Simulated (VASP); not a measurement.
# HfGeTe (P4/nmm) in VASP: electric field gradients with r2SCAN

Aim: the electric field gradients of HfGeTe with r2SCAN.

All numbers are computed with VASP 6.6.1; they aren't measurements. Logs are shortened: lines on timing, memory, paths and dates and some standing lists are left out, and cuts for length are marked.

## Step 1: The cell of the first run

The structure is tetragonal, space group P4/nmm (No. 129). Conventional cell: a = 3.733 Å, b = 3.733 Å, c = 10.145 Å, α = 90.00°, β = 90.00°, γ = 90.00°. Within 3.8 Å of Hf (site symmetry 4mm) lie 4 Ge at 2.82 Å and 4 Te at 2.96 Å and 4 Hf at 3.73 Å. Within 3.5 Å of Ge (site symmetry -4m2) lie 4 Ge at 2.64 Å and 4 Hf at 2.82 Å. Within 4.0 Å of Te (site symmetry 4mm) lie 4 Hf at 2.96 Å and 4 Te at 3.73 Å and 4 Ge at 3.92 Å.

## Step 2: Electric field gradients, r2SCAN

The input, POSCAR:

```
HfGeTe
1.0
    3.7330496200      0.0000000000      0.0000000000
    0.0000000000      3.7330496200      0.0000000000
    0.0000000000      0.0000000000     10.1449821100
Hf Ge Te
2 2 2
Direct
    0.0000000000      0.5000000000      0.7915890900
    0.5000000000      0.0000000000      0.2084109100
    0.0000000000      0.0000000000      0.0000000000
    0.5000000000      0.5000000000      0.0000000000
    0.5000000000      0.0000000000      0.6602042000
    0.0000000000      0.5000000000      0.3397958000
```

The input, INCAR.step1:

```
SYSTEM = HfGeTe
PREC = Accurate
ENCUT = 520
ISMEAR = -1
SIGMA = 0.05
LREAL = .FALSE.
LASPH = .TRUE.
NELM = 100
NBANDS = 39
GGA = PE
ALGO = Normal
EDIFF = 1E-4
LWAVE = .TRUE.
LCHARG = .FALSE.
```

The input, INCAR.step2:

```
SYSTEM = HfGeTe
PREC = Accurate
ENCUT = 520
EDIFF = 1E-8
ISMEAR = -1
SIGMA = 0.05
LREAL = .FALSE.
LASPH = .TRUE.
NELM = 100
ALGO = Normal
ISIF = 2
LWAVE = .FALSE.
LCHARG = .FALSE.
METAGGA = R2SCAN
LMIXTAU = .TRUE.
LEFG = .TRUE.
NBANDS = 39
ISTART = 1
```

The input, KPOINTS:

```
regular mesh
0
G
  9 9 4
  0 0 0
```

Potentials or basis: VASP PAW PBE potentials, release 64 (Hf_pv, Ge_d, Te).

Run with:

```console
> cat potpaw_PBE.64/Hf_pv/POTCAR potpaw_PBE.64/Ge_d/POTCAR potpaw_PBE.64/Te/POTCAR > POTCAR
> cp INCAR.step1 INCAR
> mpirun -np 1 vasp_std > vasp.out
> cp INCAR.step2 INCAR
> mpirun -np 1 vasp_std > vasp.out
```

OUTCAR:

```text
SYSTEM = HfGeTe
   PREC = Accurate
   ENCUT = 520
   EDIFF = 1E-8
   ISMEAR = -1
   LREAL = .FALSE.
   LASPH = .TRUE.
   NELM = 100
   ISIF = 2
   METAGGA = R2SCAN
   ISTART = 1

 ion  position               nearest neighbor table
   1  0.000  0.500  0.792-   3 2.82   4 2.82   3 2.82   4 2.82   5 2.96   5 2.96   5 2.96   5 2.96

   2  0.500  0.000  0.208-   3 2.82   4 2.82   4 2.82   3 2.82   6 2.96   6 2.96   6 2.96   6 2.96

   3  0.000  0.000  0.000-   4 2.64   4 2.64   4 2.64   4 2.64   2 2.82   2 2.82   1 2.82   1 2.82

   4  0.500  0.500  0.000-   3 2.64   3 2.64   3 2.64   3 2.64   2 2.82   1 2.82   1 2.82   2 2.82

   5  0.500  0.000  0.660-   1 2.96   1 2.96   1 2.96   1 2.96
   6  0.000  0.500  0.340-   2 2.96   2 2.96   2 2.96   2 2.96

  LATTYP: Found a simple tetragonal cell.
 ALAT       =     3.7330496200
 C/A-ratio  =     2.7176124463

  Lattice vectors:

 A1 = (   3.7330496200,   0.0000000000,   0.0000000000)
 A2 = (   0.0000000000,   3.7330496200,   0.0000000000)
 A3 = (   0.0000000000,   0.0000000000,  10.1449821100)

Analysis of symmetry for initial positions (statically):
=====================================================================
 Subroutine PRICEL returns:
 Original cell was already a primitive cell.

 Routine SETGRP: Setting up the symmetry group for a
 simple tetragonal supercell.

 Subroutine GETGRP returns: Found 16 space group operations
 (whereof  8 operations were pure point group operations)
 out of a pool of 16 trial point group operations.

The static configuration has the point symmetry D_2d.
 The point group associated with its full space group is D_4h.

Analysis of symmetry for dynamics (positions and initial velocities):
=====================================================================
 Subroutine PRICEL returns:
 Original cell was already a primitive cell.

 Routine SETGRP: Setting up the symmetry group for a
 simple tetragonal supercell.

 Subroutine GETGRP returns: Found 16 space group operations
 (whereof  8 operations were pure point group operations)
[... 155 lines left out ...]
  free energy    TOTEN  =      -173.44986243 eV

  energy without entropy =     -173.43880555  energy(sigma->0) =     -173.44433399

 E-fermi :   6.3190     XC(G=0): -11.1779

 val. band max:        6.3056372908   @ k =   0.4444   0.0000   0.2500
 cond. band min:       6.4124359851   @ k =   0.4444   0.0000   0.0000
 fundamental gap:      0.1067986943
 Fermi energy:         6.3189592535

 k-point     1 :       0.0000    0.0000    0.0000
  band No.  band energies     occupation
      1     -26.2496      2.00000
      2     -26.2417      2.00000
      3     -26.1368      2.00000
      4     -26.1368      2.00000
      5     -26.1365      2.00000
      6     -26.1365      2.00000
[... 997 lines left out ...]
     38       9.9982      0.00000
     39      10.9238      0.00000

 [... further k-points ...]
[... 5 lines left out ...]
  --------------------------------------------------------------------------------------
  -------------------------------------------------------------------------------------
  Total       -0.1858527     -0.1858527      0.2844232      0.0000000      0.0000000     -0.0000000
  in kB       -2.1062053     -2.1062053      3.2232705      0.0000000      0.0000000     -0.0000000
  external PRESSURE =      -0.3297133 kB  Pullay stress =       0.0000000 kB

 VOLUME and BASIS-vectors are now :
 -----------------------------------------------------------------------------
  energy-cutoff  :      520.00
  volume of cell :      141.38
      direct lattice vectors                 reciprocal lattice vectors
     3.733049620  0.000000000  0.000000000     0.267877500  0.000000000  0.000000000
     0.000000000  3.733049620  0.000000000     0.000000000  0.267877500  0.000000000
     0.000000000  0.000000000 10.144982110     0.000000000  0.000000000  0.098570898

 POSITION                                       TOTAL-FORCE (eV/Angst)
 -----------------------------------------------------------------------------------
      0.00000      1.86652      8.03066         0.000000     -0.000000     -0.042827
      1.86652      0.00000      2.11432         0.000000      0.000000      0.042827
      0.00000      0.00000      0.00000         0.000000     -0.000000      0.000000
      1.86652      1.86652      0.00000        -0.000000     -0.000000      0.000000
      1.86652      0.00000      6.69776         0.000000      0.000000     -0.011306
      0.00000      1.86652      3.44722         0.000000     -0.000000      0.011306
 -----------------------------------------------------------------------------------
    total drift:                                0.000000      0.000000     -0.000000

  FREE ENERGIE OF THE ION-ELECTRON SYSTEM (eV)
  ---------------------------------------------------
  free  energy   TOTEN  =      -173.4498624251 eV

  energy  without entropy=     -173.4388055494  energy(sigma->0) =     -173.44433399

 Electric field gradients (V/A^2)
---------------------------------------------------------------------
 ion       V_xx      V_yy      V_zz      V_xy      V_xz      V_yz
---------------------------------------------------------------------
   1     -17.527   -17.527    35.053    -0.000     0.000    -0.000
   2     -17.527   -17.527    35.053    -0.000     0.000     0.000
   3      79.246    79.246  -158.491     0.000     0.000    -0.000
   4      79.246    79.246  -158.491    -0.000    -0.000    -0.000
   5      25.156    25.156   -50.312     0.000     0.000    -0.000
   6      25.156    25.156   -50.312     0.000    -0.000    -0.000
---------------------------------------------------------------------

 Electric field gradients after diagonalization (V/A^2)
 (convention: |V_zz| > |V_xx| > |V_yy|)
----------------------------------------------------------------------
 ion       V_xx      V_yy      V_zz     asymmetry (V_yy - V_xx)/ V_zz
----------------------------------------------------------------------
   1     -17.527   -17.527    35.053       0.000
   2     -17.527   -17.527    35.053       0.000
   3      79.246    79.246  -158.491       0.000
   4      79.246    79.246  -158.491       0.000
   5      25.156    25.156   -50.312       0.000
   6      25.156    25.156   -50.312       0.000
----------------------------------------------------------------------

           NMR quadrupolar parameters

 Cq : quadrupolar parameter    Cq=e*Q*V_zz/h
 eta: asymmetry parameters     (V_yy - V_xx)/ V_zz
 Q  : nuclear electric quadrupole moment in mb (millibarn)
----------------------------------------------------------------------
 ion       Cq(MHz)       eta       Q (mb)
----------------------------------------------------------------------
   1       0.085       0.000       1.000
   2       0.085       0.000       1.000
   3      -0.383       0.000       1.000
   4      -0.383       0.000       1.000
   5      -0.122       0.000       1.000
   6      -0.122       0.000       1.000
----------------------------------------------------------------------
```

OUTCAR.step1:

```text
SYSTEM = HfGeTe
   PREC = Accurate
   ENCUT = 520
   ISMEAR = -1
   LREAL = .FALSE.
   LASPH = .TRUE.
[... 1251 lines left out ...]
      1.86652      1.86652      0.00000        -0.000000      0.000000     -0.000000
      1.86652      0.00000      6.69776         0.000000      0.000000     -0.093296
      0.00000      1.86652      3.44722         0.000000      0.000000      0.093296
 -----------------------------------------------------------------------------------
    total drift:                                0.000000      0.000000     -0.000000

  FREE ENERGIE OF THE ION-ELECTRON SYSTEM (eV)
  ---------------------------------------------------
  free  energy   TOTEN  =       -39.1874941572 eV

  energy  without entropy=      -39.1758407083  energy(sigma->0) =      -39.18166743
```

OSZICAR.step1:

```text
N       E                     dE             d eps       ncg     rms          rms(c)
DAV:   1     0.551487618104E+03    0.55149E+03   -0.28649E+04  4321   0.276E+03
DAV:   2     0.506196100649E+02   -0.50087E+03   -0.48065E+03  3541   0.804E+02
DAV:   3    -0.360353560394E+02   -0.86655E+02   -0.84448E+02  4117   0.170E+02
DAV:   4    -0.411598629789E+02   -0.51245E+01   -0.50947E+01  4404   0.471E+01
DAV:   5    -0.413022742882E+02   -0.14241E+00   -0.14228E+00  4734   0.842E+00    0.569E+01
DAV:   6    -0.393088260206E+02    0.19934E+01   -0.52701E+00  4942   0.954E+00    0.352E+01
DAV:   7    -0.392312037779E+02    0.77622E-01   -0.17873E+00  4458   0.745E+00    0.460E+00
DAV:   8    -0.391883927281E+02    0.42811E-01   -0.37481E-01  4229   0.271E+00    0.147E+00
DAV:   9    -0.391875640656E+02    0.82866E-03   -0.30061E-02  4329   0.112E+00    0.706E-01
DAV:  10    -0.391874608665E+02    0.10320E-03   -0.25956E-03  4525   0.347E-01    0.489E-01
DAV:  11    -0.391874941572E+02   -0.33291E-04   -0.26235E-04  3400   0.984E-02
   1 F= -.39187494E+02 E0= -.39181667E+02  d E =-.116534E-01
```

Run time: 13 min. Hardware: 1 thread of Intel Xeon Platinum 8375C at 2.90GHz (Ice Lake), shared host; peak memory 0.41 GiB.

What came out:

```
Free energy                             : -173.4499 eV
Pressure                                : 0.0 GPa
Largest force                           : 0.043 eV/Å
Band gap on the k mesh                  : zero (bands 30 and 31 overlap by 0.37 eV)
Largest electric field gradient by atom : Hf +35.1; Ge -158.5; Te -50.3 V/Å²
```

Forces on the atoms (eV/Å):
```
Hf   0.000  0.000 -0.043
Hf   0.000  0.000  0.043
Ge   0.000  0.000  0.000
Ge   0.000  0.000  0.000
Te   0.000  0.000 -0.011
Te   0.000  0.000  0.011
```

Stress tensor (GPa, compression positive):
```
-0.21  0.00  0.00
 0.00 -0.21  0.00
 0.00  0.00  0.32
```

Electric field gradients, principal values (V/Å²):
```tsv
atom	least	middle	greatest (by size)
1 Hf	-17.527	-17.527	35.053
2 Hf	-17.527	-17.527	35.053
3 Ge	79.246	79.246	-158.491
4 Ge	79.246	79.246	-158.491
5 Te	25.156	25.156	-50.312
6 Te	25.156	25.156	-50.312
```

Caveat: without QUAD_EFG the Cq values of the log hold for a quadrupole moment of 1 mb, not for the nuclei; the PAW data sets were made with another functional, which shifts forces and pressure a little; spin-orbit coupling is left out, which moves the levels of the heavy elements.
